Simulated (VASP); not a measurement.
# YS (I4mm) in VASP: notebook

Runs on YS. Level: r2SCAN. Tasks: single point.

All numbers are computed with VASP 6.6.1; they aren't measurements. Logs are shortened: lines on timing, memory, paths and dates and some standing lists are left out, and cuts for length are marked.

## Step 1: The cell of the first run

It takes space group I4mm (No. 107, tetragonal). The conventional cell has a = 3.880 Å, b = 3.880 Å, c = 5.487 Å, α = 90.00°, β = 90.00°, γ = 90.00°. Y (site symmetry 4mm) has 6 S at 2.68 to 2.81 Å within 3.5 Å. S (site symmetry 4mm) has 6 Y at 2.68 to 2.81 Å within 3.5 Å.

## Step 2: Single point, r2SCAN

The input, POSCAR:

```
YS
1.0
    0.0000000000      2.7436500000      2.7436500000
    2.7436500000      0.0000000000      2.7436500000
    2.7436500000      2.7436500000      0.0000000000
Y S
1 1
Direct
    0.5000000000      0.5000000000      0.5000000000
   -0.0113899368     -0.0113899368      0.0113899368
```

The input, INCAR.step1:

```
PREC = Accurate
ENCUT = 520
ISMEAR = 0
SIGMA = 0.15
LREAL = F
LASPH = T
NELM = 60
NBANDS = 16
GGA = PE
ALGO = Normal
EDIFF = 1E-4
LWAVE = T
LCHARG = F
```

The input, INCAR.step2:

```
PREC = Accurate
ENCUT = 520
EDIFF = 1E-6
ISMEAR = 0
SIGMA = 0.15
LREAL = F
LASPH = T
NELM = 60
ALGO = Normal
ISIF = 2
LWAVE = F
LCHARG = F
METAGGA = R2SCAN
LMIXTAU = T
NBANDS = 16
ISTART = 1
```

The input, KPOINTS:

```
regular mesh
0
Gamma
  16 16 16
```

Potentials or basis: VASP PAW PBE potentials, release 64 (Y_sv, S).

Run with:

```bash
> cat potpaw_PBE.64/Y_sv/POTCAR potpaw_PBE.64/S/POTCAR > POTCAR
> cp INCAR.step1 INCAR
> mpirun -np 1 vasp_std > vasp.out
> cp INCAR.step2 INCAR
> mpirun -np 1 vasp_std > vasp.out
```

OUTCAR:

```text
PREC = Accurate
   ENCUT = 520
   EDIFF = 1E-6
   ISMEAR = 0
   LREAL = F
   LASPH = T
   NELM = 60
   ISIF = 2
   METAGGA = R2SCAN
   ISTART = 1

 ion  position               nearest neighbor table
   1  0.500  0.500  0.500-   2 2.68   2 2.74   2 2.74   2 2.74   2 2.74   2 2.81
   2  0.989  0.989  0.011-   1 2.68   1 2.74   1 2.74   1 2.74   1 2.74   1 2.81

  LATTYP: Found a face centered cubic cell.
 ALAT       =     5.4873000000

  Lattice vectors:

 A1 = (   0.0000000000,   2.7436500000,   2.7436500000)
 A2 = (   2.7436500000,   0.0000000000,   2.7436500000)
 A3 = (   2.7436500000,   2.7436500000,   0.0000000000)

Analysis of symmetry for initial positions (statically):
=====================================================================
 Subroutine PRICEL returns:
 Original cell was already a primitive cell.

 Routine SETGRP: Setting up the symmetry group for a
 face centered cubic supercell.

 Subroutine GETGRP returns: Found  8 space group operations
 (whereof  8 operations were pure point group operations)
 out of a pool of 48 trial point group operations.

The static configuration has the point symmetry C_4v.

Analysis of symmetry for dynamics (positions and initial velocities):
=====================================================================
 Subroutine PRICEL returns:
 Original cell was already a primitive cell.

 Routine SETGRP: Setting up the symmetry group for a
 face centered cubic supercell.

 Subroutine GETGRP returns: Found  8 space group operations
 (whereof  8 operations were pure point group operations)
 out of a pool of 48 trial point group operations.

The dynamic configuration has the point symmetry C_4v.

 Subroutine INISYM returns: Found  8 space group operations
 (whereof  8 operations are pure point group operations),
 and found     1 'primitive' translations

----------------------------------------------------------------------------------------

                                     Primitive cell

  volume of cell :      41.3063

  direct lattice vectors                    reciprocal lattice vectors
     0.000000000  2.743650000  2.743650000    -0.182238988  0.182238988  0.182238988
     2.743650000  0.000000000  2.743650000     0.182238988 -0.182238988  0.182238988
     2.743650000  2.743650000  0.000000000     0.182238988  0.182238988 -0.182238988

  length of vectors
     3.880107040  3.880107040  3.880107040     0.315647187  0.315647187  0.315647187

  position of ions in fractional coordinates (direct lattice)
     0.500000000  0.500000000  0.500000000
     0.988610063  0.988610063  0.011389937

  ion indices of the primitive-cell ions
   primitive index   ion index
                 1           1
                 2           2

----------------------------------------------------------------------------------------

 KPOINTS: regular mesh

Automatic generation of k-mesh.
 Grid dimensions read from file:
 generate k-points for:   16   16   16

 Generating k-lattice:

  Cartesian coordinates                     Fractional coordinates (reciprocal lattice)
    -0.011389937  0.011389937  0.011389937     0.062500000  0.000000000  0.000000000
     0.011389937 -0.011389937  0.011389937     0.000000000  0.062500000  0.000000000
     0.011389937  0.011389937 -0.011389937     0.000000000  0.000000000  0.062500000

  Length of vectors
     0.019727949  0.019727949  0.019727949

  Shift w.r.t. Gamma in fractional coordinates (k-lattice)
     0.000000000  0.000000000  0.000000000

 Subroutine IBZKPT returns following result:
 ===========================================

 Found    349 irreducible k-points:

 Following reciprocal coordinates:
            Coordinates               Weight
  0.000000  0.000000  0.000000      1.000000
  0.062500  0.000000  0.000000      8.000000
  0.125000  0.000000  0.000000      8.000000
  0.187500  0.000000  0.000000      8.000000
  0.250000  0.000000  0.000000      8.000000
  0.312500  0.000000  0.000000      8.000000
[... 16 lines left out ...]
  0.000000  0.437500  0.062500     16.000000
  0.500000  0.062500  0.000000      8.000000
 [... further k-points ...]
   k-points           NKPTS =    349   k-points in BZ     NKDIM =    349   number of bands    NBANDS=     16
   number of dos      NEDOS =    301   number of ions     NIONS =      2
   total plane-waves  NPLWV =  27000
   dimension x,y,z NGX =    30 NGY =   30 NGZ =   30
   dimension x,y,z NGXF=    60 NGYF=   60 NGZF=   60
   ions per type =               1   1
   NGX,Y,Z   is equivalent  to a cutoff of  12.85, 12.85, 12.85 a.u.
   NGXF,Y,Z  is equivalent  to a cutoff of  25.71, 25.71, 25.71 a.u.
 SYSTEM =  unknown system
   PREC   = accura    normal or accurate (medium, high low for compatibility)
   ISTART =      1    job   : 0-new  1-cont  2-samecut
   ICHARG =      0    charge: 1-file 2-atom 10-const
   ISPIN  =      1    spin polarized calculation?
   LNONCOLLINEAR =      F non collinear calculations
   LSORBIT =      F    spin-orbit coupling
   LASPH  =      T    aspherical Exc in radial PAW
   ENCUT  =  520.0 eV  38.22 Ry    6.18 a.u.   7.21  7.21  7.21*2*pi/ulx,y,z
   NELM   =     60;   NELMIN=  2; NELMDL=  0     # of ELM steps
   EDIFF  = 0.1E-05   stopping-criterion for ELM
   LREAL  =      F    real-space projection
   EDIFFG = 0.1E-04   stopping-criterion for IOM
   NSW    =      0    number of steps for IOM
   IBRION =     -1    ionic relax: 0-MD 1-quasi-New 2-CG
   NFREE  =      0    steps in history (QN), initial steepest desc. (CG)
   ISIF   =      2    stress and relaxation
   ISYM   =      2    0-nonsym 1-usesym 2-fastsym
   POTIM  = 0.5000    time-step for ionic-motion
   TEBEG  =    0.0;   TEEND  =   0.0 temperature during run
   PSTRESS=    0.0 pullay stress
   NELECT =      17.0000    total number of electrons
   NUPDOWN=      -1.0000    fix difference up-down
   EMIN   =  10.00;   EMAX   =-10.00  energy-range for DOS
   EFERMI =   0.00;   METHOD = LEGACY
   ISMEAR =     0;   SIGMA  =   0.15  broadening in eV -4-tet -1-fermi 0-gaus
   EFERMI_NEDOS =   21; number of points for ismear=-14 and -15
   IALGO  =     38    algorithm
   IMIX   =      4    mixing-type and parameters
     AMIX     =   0.40;   BMIX     =  1.00
     AMIX_MAG =   1.60;   BMIX_MAG =  1.00
  volume/ion in A,a.u.               =      20.65       139.37
  Fermi-wavevector in a.u.,A,eV,Ry     =   1.217734  2.301184 20.175754  1.482876
  Thomas-Fermi vector in A             =   2.353044
   LORBIT       =      0    0 simple, 1 ext, 2 COOP (PROOUT), +10 PAW based schemes
   METAGGA = R2SCAN    functional components
   LHFCALC =     F    Hartree Fock is set to
   AEXX    =    0.0000 exact exchange contribution
   IVDW    =     0    specifies the selected vdW correction
   LEPSILON=     F    determine dielectric tensor
   LRPA    =     F    only Hartree local field effects (RPA)
 non-spin polarized calculation
 Gauss-broadening in eV      SIGMA  =   0.15
  energy-cutoff  :      520.00
  volume of cell :       41.31
 maximum number of plane-waves:      1139
 NGX is ok and might be reduce to    30
   NGX = 15   NGY = 15   NGZ = 15

 number of electron      17.0000001 magnetization

 Free energy of the ion-electron system (eV)
  ---------------------------------------------------
  ext. energy  EPLUGINS =         0.00000000
  ---------------------------------------------------
  free energy    TOTEN  =       -32.81988392 eV

  energy without entropy =      -32.81085082  energy(sigma->0) =      -32.81536737

 E-fermi :   7.1396     XC(G=0): -11.0636

 val. band max:        7.1379938549   @ k =   0.0000   0.3750   0.1250
 cond. band min:       7.1462893922   @ k =   0.3750   0.1250   0.0000
 fundamental gap:      0.0082955373
 Fermi energy:         7.1395991148

 k-point     1 :       0.0000    0.0000    0.0000
  band No.  band energies     occupation
      1     -37.9732      2.00000
      2     -17.2575      2.00000
      3     -17.2532      2.00000
      4     -17.2532      2.00000
      5      -8.9648      2.00000
      6       3.1771      2.00000
[... 8 lines left out ...]
     15      14.2909      0.00000
     16      19.8407      0.00000

 k-point     2 :       0.0625    0.0000    0.0000
  band No.  band energies     occupation
      1     -37.9720      2.00000
      2     -17.2739      2.00000
      3     -17.2568      2.00000
      4     -17.2544      2.00000
      5      -8.9187      2.00000
      6       2.9431      2.00000
[... 8 lines left out ...]
     15      14.4793      0.00000
     16      19.4594      0.00000

 k-point     3 :       0.1250    0.0000    0.0000
  band No.  band energies     occupation
      1     -37.9687      2.00000
      2     -17.3265      2.00000
      3     -17.2603      2.00000
      4     -17.2578      2.00000
      5      -8.7863      2.00000
      6       2.4037      2.00000
[... 8 lines left out ...]
     15      14.9893      0.00000
     16      18.6166      0.00000

 k-point     4 :       0.1875    0.0000    0.0000
  band No.  band energies     occupation
      1     -37.9637      2.00000
      2     -17.4036      2.00000
      3     -17.2654      2.00000
      4     -17.2629      2.00000
      5      -8.5844      2.00000
      6       1.7281      2.00000
[... 8 lines left out ...]
     15      15.5656      0.00000
     16      17.8625      0.00000
[... 324 lines left out ...]
 k-point    22 :       0.4375    0.0625    0.0000
  band No.  band energies     occupation
      1     -37.9439      2.00000
      2     -17.6755      2.00000
      3     -17.2903      2.00000
      4     -17.2891      2.00000
      5      -7.7575      2.00000
      6      -0.2423      2.00000
[... 8 lines left out ...]
     15      14.2611      0.00000
     16      14.3251      0.00000

 k-point    23 :       0.0000    0.4375    0.0625
  band No.  band energies     occupation
      1     -37.9439      2.00000
      2     -17.6751      2.00000
      3     -17.2915      2.00000
      4     -17.2882      2.00000
      5      -7.7577      2.00000
      6      -0.2426      2.00000
[... 8 lines left out ...]
     15      14.2507      0.00000
     16      14.3374      0.00000

 k-point    24 :       0.5000    0.0625    0.0000
  band No.  band energies     occupation
      1     -37.9420      2.00000
      2     -17.7009      2.00000
      3     -17.2956      2.00000
      4     -17.2880      2.00000
      5      -7.6683      2.00000
      6      -0.4121      2.00000
[... 8 lines left out ...]
     15      13.8050      0.00000
     16      14.0339      0.00000

 [... further k-points ...]

------------------------ aborting loop because EDIFF is reached ----------------------------------------

  FORCE on cell =-STRESS in cart. coord.  units (eV):
  Direction    XX          YY          ZZ          XY          YZ          ZX
  --------------------------------------------------------------------------------------
  -------------------------------------------------------------------------------------
  Total        0.5363055      0.5363055      0.6956922      0.0000000     -0.0000000      0.0000000
  in kB       20.8020764     20.8020764     26.9843255      0.0000000     -0.0000000      0.0000000
  external PRESSURE =      22.8628261 kB  Pullay stress =       0.0000000 kB

 VOLUME and BASIS-vectors are now :
 -----------------------------------------------------------------------------
  energy-cutoff  :      520.00
  volume of cell :       41.31
      direct lattice vectors                 reciprocal lattice vectors
     0.000000000  2.743650000  2.743650000    -0.182238988  0.182238988  0.182238988
     2.743650000  0.000000000  2.743650000     0.182238988 -0.182238988  0.182238988
     2.743650000  2.743650000  0.000000000     0.182238988  0.182238988 -0.182238988

 POSITION                                       TOTAL-FORCE (eV/Angst)
 -----------------------------------------------------------------------------------
      2.74365      2.74365      2.74365         0.000000      0.000000     -0.497378
      2.74365      2.74365      5.42480         0.000000      0.000000      0.497378
 -----------------------------------------------------------------------------------
    total drift:                                0.000000      0.000000      0.000874

  FREE ENERGIE OF THE ION-ELECTRON SYSTEM (eV)
  ---------------------------------------------------
  free  energy   TOTEN  =       -32.8198839157 eV

  energy  without entropy=      -32.8108508187  energy(sigma->0) =      -32.81536737
```

It took 7.4 min on 1 thread of Intel Xeon 6975P-C (Granite Rapids), shared host; peak memory 0.38 GiB.

What came out:

```
Free energy            : -32.8199 eV
Pressure               : 2.3 GPa
Largest force          : 0.497 eV/Å
Band gap on the k mesh : zero (an odd number of electrons rules out a gap without spin polarisation)
```

Forces on the atoms (eV/Å):
```
Y    0.000  0.000 -0.497
S    0.000  0.000  0.497
```

Caveat: the cell differs from its parent crystal (all S atoms moved +0.062 Å, as atom 2 towards its neighbour atom 1 (Y) at 2.744 Å); the PAW data sets were made with another functional, which shifts forces and pressure a little.

## Step 3: Single point, r2SCAN

POSCAR, as its differences from that of step 2:

```diff
@@ -9,2 +9,2 @@
     0.5000000000      0.5000000000      0.5000000000
-   -0.0113899368     -0.0113899368      0.0113899368
+   -0.0227798735     -0.0227798735      0.0227798735
```

INCAR.step1 is that of step 2.

INCAR.step2, as its differences from that of step 2:

```diff
@@ -2,3 +2,3 @@
 ENCUT = 520
-EDIFF = 1E-6
+EDIFF = 1E-7
 ISMEAR = 0
```

KPOINTS is that of step 2.

Potentials or basis: VASP PAW PBE potentials, release 64 (Y_sv, S).

Run with:

```bash
> cat potpaw_PBE.64/Y_sv/POTCAR potpaw_PBE.64/S/POTCAR > POTCAR
> cp INCAR.step1 INCAR
> mpirun -np 1 vasp_std > vasp.out
> cp INCAR.step2 INCAR
> mpirun -np 1 vasp_std > vasp.out
```

It took 8.2 min on 1 thread of Intel Xeon 6975P-C (Granite Rapids), shared host; peak memory 0.38 GiB.

It converged, with:

* Free energy: -32.7728 eV
* Pressure: 2.8 GPa
* Largest force: 1.015 eV/Å
* Band gap on the k mesh: zero (an odd number of electrons rules out a gap without spin polarisation)

Forces in eV/Å, atoms in the order of the input:
```
Y    0.000  0.000 -1.015
S    0.000  0.000  1.015
```

Stress tensor (GPa, compression positive):
```
2.01 0.00 0.00
0.00 2.01 0.00
0.00 0.00 4.49
```

Levels at points of the mesh, in eV from the Fermi level:
| k point | band 5 | band 6 | band 7 | band 8 | band 9 | band 10 | band 11 | band 12 | band 13 | band 14 |
| --- | --- | --- | --- | --- | --- | --- | --- | --- | --- | --- |
| (0.00, 0.00, 0.00) | -16.09 | -4.01 | -4.00 | -4.00 | -0.17 | -0.11 | -0.11 | 0.70 | 0.82 | 1.69 |
| (0.50, 0.00, 0.00) | -14.77 | -7.61 | -5.77 | -5.76 | 2.04 | 2.79 | 2.89 | 2.94 | 5.74 | 6.00 |
| (0.50, 0.50, 0.00) | -15.46 | -6.05 | -4.66 | -4.66 | -2.40 | 1.99 | 3.51 | 3.91 | 3.91 | 4.13 |
| (0.00, 0.50, 0.50) | -15.46 | -6.08 | -4.78 | -4.66 | -2.26 | 2.00 | 3.52 | 3.92 | 3.93 | 4.29 |

Caveat: the cell differs from its parent crystal (all S atoms moved +0.125 Å, as atom 2 towards its neighbour atom 1 (Y) at 2.744 Å); the PAW data sets were made with another functional, which shifts forces and pressure a little.
